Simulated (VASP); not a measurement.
# TcRu (P-6m2) in VASP: single point with LDA

Aim: the single point of TcRu with LDA.

Everything below comes from runs of VASP 6.6.1. Logs are shortened: lines on timing, memory, paths and dates and some standing lists are left out, and cuts for length are marked.

## (1) The cell of the first run

It takes space group P-6m2 (No. 187, hexagonal). The conventional cell has a = 2.697 Å, b = 2.697 Å, c = 4.269 Å, α = 90.00°, β = 90.00°, γ = 120.00°. Tc (site symmetry -6m2) has 6 Ru at 2.64 Å and 6 Tc at 2.70 Å within 3.5 Å. Ru (site symmetry -6m2) has 6 Tc at 2.64 Å and 6 Ru at 2.70 Å within 3.5 Å.

## (2) Single point, LDA, non-collinear spin, zero start, spin-orbit coupling

INCAR reads:

```
ALGO = Normal
EDIFF = 1E-6
ENCUT = 520
GGA = CA
GGA_COMPAT = False
ISIF = 2
ISMEAR = -1
LASPH = True
LCHARG = False
LMAXMIX = 4
LORBIT = 11
LORBMOM = True
LREAL = False
LSORBIT = True
LWAVE = False
MAGMOM = 0 0 0 0 0 0
NBANDS = 39
NELM = 150
PREC = Accurate
SIGMA = 0.05
```

KPOINTS reads:

```
k-points
0
Gamma
  9 9 5
```

POSCAR reads:

```
TcRu
1.0
    2.6973367800      0.0000000000      0.0000000000
   -1.3486683900      2.3359621700      0.0000000000
    0.0000000000      0.0000000000      4.2693265800
Tc Ru
1 1
Direct
    0.0000000000      0.0000000000      0.0000000000
    0.3333333300      0.6666666700      0.5000000000
```

Potentials or basis: VASP PAW LDA potentials, release 64 (Tc_pv, Ru_pv).

Command:

```bash
$ cat potpaw_LDA.64/Tc_pv/POTCAR potpaw_LDA.64/Ru_pv/POTCAR > POTCAR
$ mpirun -np 1 vasp_ncl > vasp.out
```

OUTCAR:

```text
EDIFF = 1E-6
   ENCUT = 520
   GGA = CA
   ISIF = 2
   ISMEAR = -1
   LASPH = True
   LORBIT = 11
   LREAL = False
   LSORBIT = True
   NELM = 150
   PREC = Accurate

 ion  position               nearest neighbor table
   1  0.000  0.000  0.000-   2 2.64   2 2.64   2 2.64   2 2.64   2 2.64   2 2.64
   2  0.333  0.667  0.500-   1 2.64   1 2.64   1 2.64   1 2.64   1 2.64   1 2.64

  LATTYP: Found a hexagonal cell.
 ALAT       =     2.6973367800
 C/A-ratio  =     1.5827932988

  Lattice vectors:

 A1 = (   2.6973367800,   0.0000000000,   0.0000000000)
 A2 = (  -1.3486683900,   2.3359621700,   0.0000000000)
 A3 = (   0.0000000000,   0.0000000000,   4.2693265800)

Analysis of symmetry for initial positions (statically):
=====================================================================
 Subroutine PRICEL returns:
 Original cell was already a primitive cell.

 Routine SETGRP: Setting up the symmetry group for a
 hexagonal supercell.

 Subroutine GETGRP returns: Found 12 space group operations
 (whereof 12 operations were pure point group operations)
 out of a pool of 24 trial point group operations.

The static configuration has the point symmetry D_3h.

Analysis of symmetry for dynamics (positions and initial velocities):
=====================================================================
 Subroutine PRICEL returns:
 Original cell was already a primitive cell.

 Routine SETGRP: Setting up the symmetry group for a
 hexagonal supercell.

 Subroutine GETGRP returns: Found 12 space group operations
 (whereof 12 operations were pure point group operations)
 out of a pool of 24 trial point group operations.

The dynamic configuration has the point symmetry D_3h.

Analysis of structural, dynamic, and magnetic symmetry:
=====================================================================
 Subroutine PRICEL returns:
 Original cell was already a primitive cell.

 Routine SETGRP: Setting up the symmetry group for a
 hexagonal supercell.

 Subroutine GETGRP returns: Found 12 space group operations
 (whereof 12 operations were pure point group operations)
 out of a pool of 24 trial point group operations.

The overall configuration has the point symmetry D_3h.

 Subroutine INISYM returns: Found 12 space group operations
 (whereof 12 operations are pure point group operations),
 and found     1 'primitive' translations

----------------------------------------------------------------------------------------

                                     Primitive cell

  volume of cell :      26.9005

  direct lattice vectors                    reciprocal lattice vectors
     2.697336780  0.000000000  0.000000000     0.370736056  0.214044562  0.000000000
    -1.348668390  2.335962170  0.000000000     0.000000000  0.428089124  0.000000000
     0.000000000  0.000000000  4.269326580     0.000000000  0.000000000  0.234228978

  length of vectors
     2.697336780  2.697336776  4.269326580     0.428089124  0.428089124  0.234228978

  position of ions in fractional coordinates (direct lattice)
     0.000000000  0.000000000  0.000000000
     0.333333330  0.666666670  0.500000000

  ion indices of the primitive-cell ions
   primitive index   ion index
                 1           1
                 2           2

----------------------------------------------------------------------------------------

 KPOINTS: k-points

Automatic generation of k-mesh.
 Grid dimensions read from file:
 generate k-points for:    9    9    5

 Generating k-lattice:

  Cartesian coordinates                     Fractional coordinates (reciprocal lattice)
     0.041192895  0.023782729  0.000000000     0.111111111 -0.000000000  0.000000000
     0.000000000  0.047565458  0.000000000     0.000000000  0.111111111  0.000000000
     0.000000000  0.000000000  0.046845796     0.000000000  0.000000000  0.200000000

  Length of vectors
     0.047565458  0.047565458  0.046845796

  Shift w.r.t. Gamma in fractional coordinates (k-lattice)
     0.000000000  0.000000000  0.000000000

 Subroutine IBZKPT returns following result:
 ===========================================

 Found     57 irreducible k-points:

 Following reciprocal coordinates:
            Coordinates               Weight
  0.000000  0.000000  0.000000      1.000000
  0.111111  0.000000  0.000000      3.000000
 -0.111111 -0.000000  0.000000      3.000000
  0.222222  0.000000  0.000000      3.000000
 -0.222222 -0.000000  0.000000      3.000000
  0.333333  0.000000  0.000000      3.000000
[... 16 lines left out ...]
  0.222222  0.000000  0.200000      6.000000
 -0.222222 -0.000000 -0.200000      6.000000
 [... further k-points ...]
   k-points           NKPTS =     57   k-points in BZ     NKDIM =     57   number of bands    NBANDS=     39
[... 21 lines left out ...]
   IBRION =     -1    ionic relax: 0-MD 1-quasi-New 2-CG
   NFREE  =      0    steps in history (QN), initial steepest desc. (CG)
   ISIF   =      2    stress and relaxation
   ISYM   =      2    0-nonsym 1-usesym 2-fastsym
   POTIM  = 0.5000    time-step for ionic-motion
   TEBEG  =    0.0;   TEEND  =   0.0 temperature during run
   PSTRESS=    0.0 pullay stress
   NELECT =      27.0000    total number of electrons
   NUPDOWN=      -1.0000    fix difference up-down
   EMIN   =  10.00;   EMAX   =-10.00  energy-range for DOS
   EFERMI =   0.00;   METHOD = LEGACY
   ISMEAR =    -1;   SIGMA  =   0.05  broadening in eV -4-tet -1-fermi 0-gaus
   EFERMI_NEDOS =   21; number of points for ismear=-14 and -15
   IALGO  =     38    algorithm
   IMIX   =      4    mixing-type and parameters
     AMIX     =   0.40;   BMIX     =  1.00
     AMIX_MAG =   1.60;   BMIX_MAG =  1.00
  volume/ion in A,a.u.               =      13.45        90.77
  Fermi-wavevector in a.u.,A,eV,Ry     =   1.639115  3.097477 36.554724  2.686696
  Thomas-Fermi vector in A             =   2.729974
   LORBIT       =     11    0 simple, 1 ext, 2 COOP (PROOUT), +10 PAW based schemes
   GGA     = CA    functional components
   LHFCALC =     F    Hartree Fock is set to
   AEXX    =    0.0000 exact exchange contribution
   IVDW    =     0    specifies the selected vdW correction
   LEPSILON=     F    determine dielectric tensor
   LRPA    =     F    only Hartree local field effects (RPA)
  energy-cutoff  :      520.00
  volume of cell :       26.90
 maximum number of plane-waves:      1488
   NGX =  9   NGY =  9   NGZ = 15

 number of electron      27.0000000 magnetization       0.0000000      0.0000000      0.0000000

 number of electron      26.9999999 magnetization      -0.0000000     -0.0000000     -0.0000000

 number of electron      26.9999999 magnetization       0.0000000     -0.0000000     -0.0000000

 number of electron      26.9999999 magnetization       0.0000000     -0.0000000      0.0000000

 Free energy of the ion-electron system (eV)
  ---------------------------------------------------
  ext. energy  EPLUGINS =         0.00000000
  ---------------------------------------------------
  free energy    TOTEN  =       -22.76056432 eV

  energy without entropy =      -22.73822911  energy(sigma->0) =      -22.74939672

 E-fermi :  13.1701     XC(G=0): -14.4177

 val. band max:       13.1615111993   @ k =  -0.1111  -0.0000  -0.2000
 cond. band min:      13.2070320856   @ k =   0.1111   0.1111   0.2000
 fundamental gap:      0.0455208863
 Fermi energy:        13.1700739093

 k-point     1 :       0.0000    0.0000    0.0000
  band No.  band energies     occupation
      1     -31.4660      1.00000
      2     -31.4660      1.00000
      3     -28.3542      1.00000
      4     -28.3542      1.00000
      5     -27.9030      1.00000
      6     -27.9030      1.00000
[... 997 lines left out ...]
     38      23.4088      0.00000
     39      26.0121      0.00000

 [... further k-points ...]
[... 5 lines left out ...]
  --------------------------------------------------------------------------------------
  -------------------------------------------------------------------------------------
  Total       -0.1066130     -0.1066130      0.2435676      0.0000000      0.0000000      0.0000000
  in kB       -6.3498075     -6.3498075     14.5067348      0.0000000      0.0000000      0.0000000
  external PRESSURE =       0.6023732 kB  Pullay stress =       0.0000000 kB

 VOLUME and BASIS-vectors are now :
 -----------------------------------------------------------------------------
  energy-cutoff  :      520.00
  volume of cell :       26.90
      direct lattice vectors                 reciprocal lattice vectors
     2.697336780  0.000000000  0.000000000     0.370736056  0.214044562  0.000000000
    -1.348668390  2.335962170  0.000000000     0.000000000  0.428089124  0.000000000
     0.000000000  0.000000000  4.269326580     0.000000000  0.000000000  0.234228978

 POSITION                                       TOTAL-FORCE (eV/Angst)
 -----------------------------------------------------------------------------------
      0.00000      0.00000      0.00000        -0.000000      0.000000      0.000000
     -0.00000      1.55731      2.13466         0.000000     -0.000000      0.000000
 -----------------------------------------------------------------------------------
    total drift:                                0.000012     -0.000007      0.000000

  FREE ENERGIE OF THE ION-ELECTRON SYSTEM (eV)
  ---------------------------------------------------
  free  energy   TOTEN  =       -22.7605643166 eV

  energy  without entropy=      -22.7382291143  energy(sigma->0) =      -22.74939672

 orbital moment (x)

 # of ion     p       d       tot
 ----------------------------------------
  1         0.000   0.000   0.000
  2        -0.000  -0.000  -0.000
 ----------------------------------------
           -0.000   0.000   0.000

 orbital moment (y)

 # of ion     p       d       tot
 ----------------------------------------
  1         0.000   0.000   0.000
  2         0.000   0.000   0.000
 ----------------------------------------
            0.000   0.000   0.000

 orbital moment (z)

 # of ion     p       d       tot
 ----------------------------------------
  1         0.000  -0.000  -0.000
  2         0.000  -0.000  -0.000
 ----------------------------------------
            0.000  -0.000  -0.000

 Spin-Orbit-Coupling matrix elements

 Ion:    1  E_soc:     -0.2014585
 l=   1
     0.0000000    -0.0271808    -0.0273717
    -0.0271808     0.0000000    -0.0271808
    -0.0273717    -0.0271808     0.0000000
 l=   2
     0.0000000    -0.0012089     0.0000000    -0.0012089    -0.0053798
    -0.0012089     0.0000000    -0.0037826    -0.0012155    -0.0012089
     0.0000000    -0.0037826     0.0000000    -0.0037826     0.0000000
    -0.0012089    -0.0012155    -0.0037826     0.0000000    -0.0012089
    -0.0053798    -0.0012089     0.0000000    -0.0012089     0.0000000
 l=   3
     0.0000000     0.0000000     0.0000000     0.0000000     0.0000000     0.0000000     0.0000000
     0.0000000     0.0000000     0.0000000     0.0000000     0.0000000     0.0000000     0.0000000
     0.0000000     0.0000000     0.0000000     0.0000000     0.0000000     0.0000000     0.0000000
     0.0000000     0.0000000     0.0000000     0.0000000     0.0000000     0.0000000     0.0000000
     0.0000000     0.0000000     0.0000000     0.0000000     0.0000000     0.0000000     0.0000000
     0.0000000     0.0000000     0.0000000     0.0000000     0.0000000     0.0000000     0.0000000
     0.0000000     0.0000000     0.0000000     0.0000000     0.0000000     0.0000000     0.0000000

 Ion:    2  E_soc:     -0.2748086
 l=   1
     0.0000000    -0.0377931    -0.0378592
    -0.0377931     0.0000000    -0.0377931
    -0.0378592    -0.0377931     0.0000000
 l=   2
     0.0000000    -0.0016242     0.0000000    -0.0016242    -0.0066648
    -0.0016242     0.0000000    -0.0046104    -0.0015766    -0.0016242
     0.0000000    -0.0046104     0.0000000    -0.0046104     0.0000000
    -0.0016242    -0.0015766    -0.0046104     0.0000000    -0.0016242
    -0.0066648    -0.0016242     0.0000000    -0.0016242     0.0000000
 l=   3
     0.0000000     0.0000000     0.0000000     0.0000000     0.0000000     0.0000000     0.0000000
     0.0000000     0.0000000     0.0000000     0.0000000     0.0000000     0.0000000     0.0000000
     0.0000000     0.0000000     0.0000000     0.0000000     0.0000000     0.0000000     0.0000000
     0.0000000     0.0000000     0.0000000     0.0000000     0.0000000     0.0000000     0.0000000
     0.0000000     0.0000000     0.0000000     0.0000000     0.0000000     0.0000000     0.0000000
     0.0000000     0.0000000     0.0000000     0.0000000     0.0000000     0.0000000     0.0000000
     0.0000000     0.0000000     0.0000000     0.0000000     0.0000000     0.0000000     0.0000000

 total charge

# of ion       s       p       d       tot
------------------------------------------
    1        0.497   6.546   5.157  12.200
    2        0.425   6.339   6.003  12.766
--------------------------------------------------
tot          0.922  12.885  11.160  24.966

 magnetization (x)

# of ion       s       p       d       tot
------------------------------------------
    1        0.000   0.000  -0.000  -0.000
    2        0.000   0.000  -0.000  -0.000
--------------------------------------------------
tot          0.000   0.000  -0.000  -0.000

 magnetization (y)

# of ion       s       p       d       tot
------------------------------------------
    1       -0.000  -0.000  -0.000  -0.000
    2        0.000  -0.000  -0.000  -0.000
--------------------------------------------------
tot          0.000  -0.000  -0.000  -0.000

 magnetization (z)

# of ion       s       p       d       tot
------------------------------------------
    1        0.000  -0.000  -0.000  -0.000
    2       -0.000   0.000  -0.000  -0.000
--------------------------------------------------
tot          0.000  -0.000  -0.000  -0.000
```

It took 51 s on 1 thread of Intel Xeon Platinum 8559C (Emerald Rapids), shared host; peak memory 0.22 GiB.

Results:

```yaml
Free_energy: -22.7606 eV
Pressure: 0.1 GPa
Net_moment: 0.00 μB per cell
Valence_electrons_inside_the_program's_atomic_spheres: Tc 12.20; Ru 12.77
```

Stress tensor (GPa, compression positive):
```
-0.63  0.00  0.00
 0.00 -0.63  0.00
 0.00  0.00  1.45
```

Moments on the atoms (μB; x, y, z):
```
Tc  0.00 0.00 0.00
Ru  0.00 0.00 0.00
```
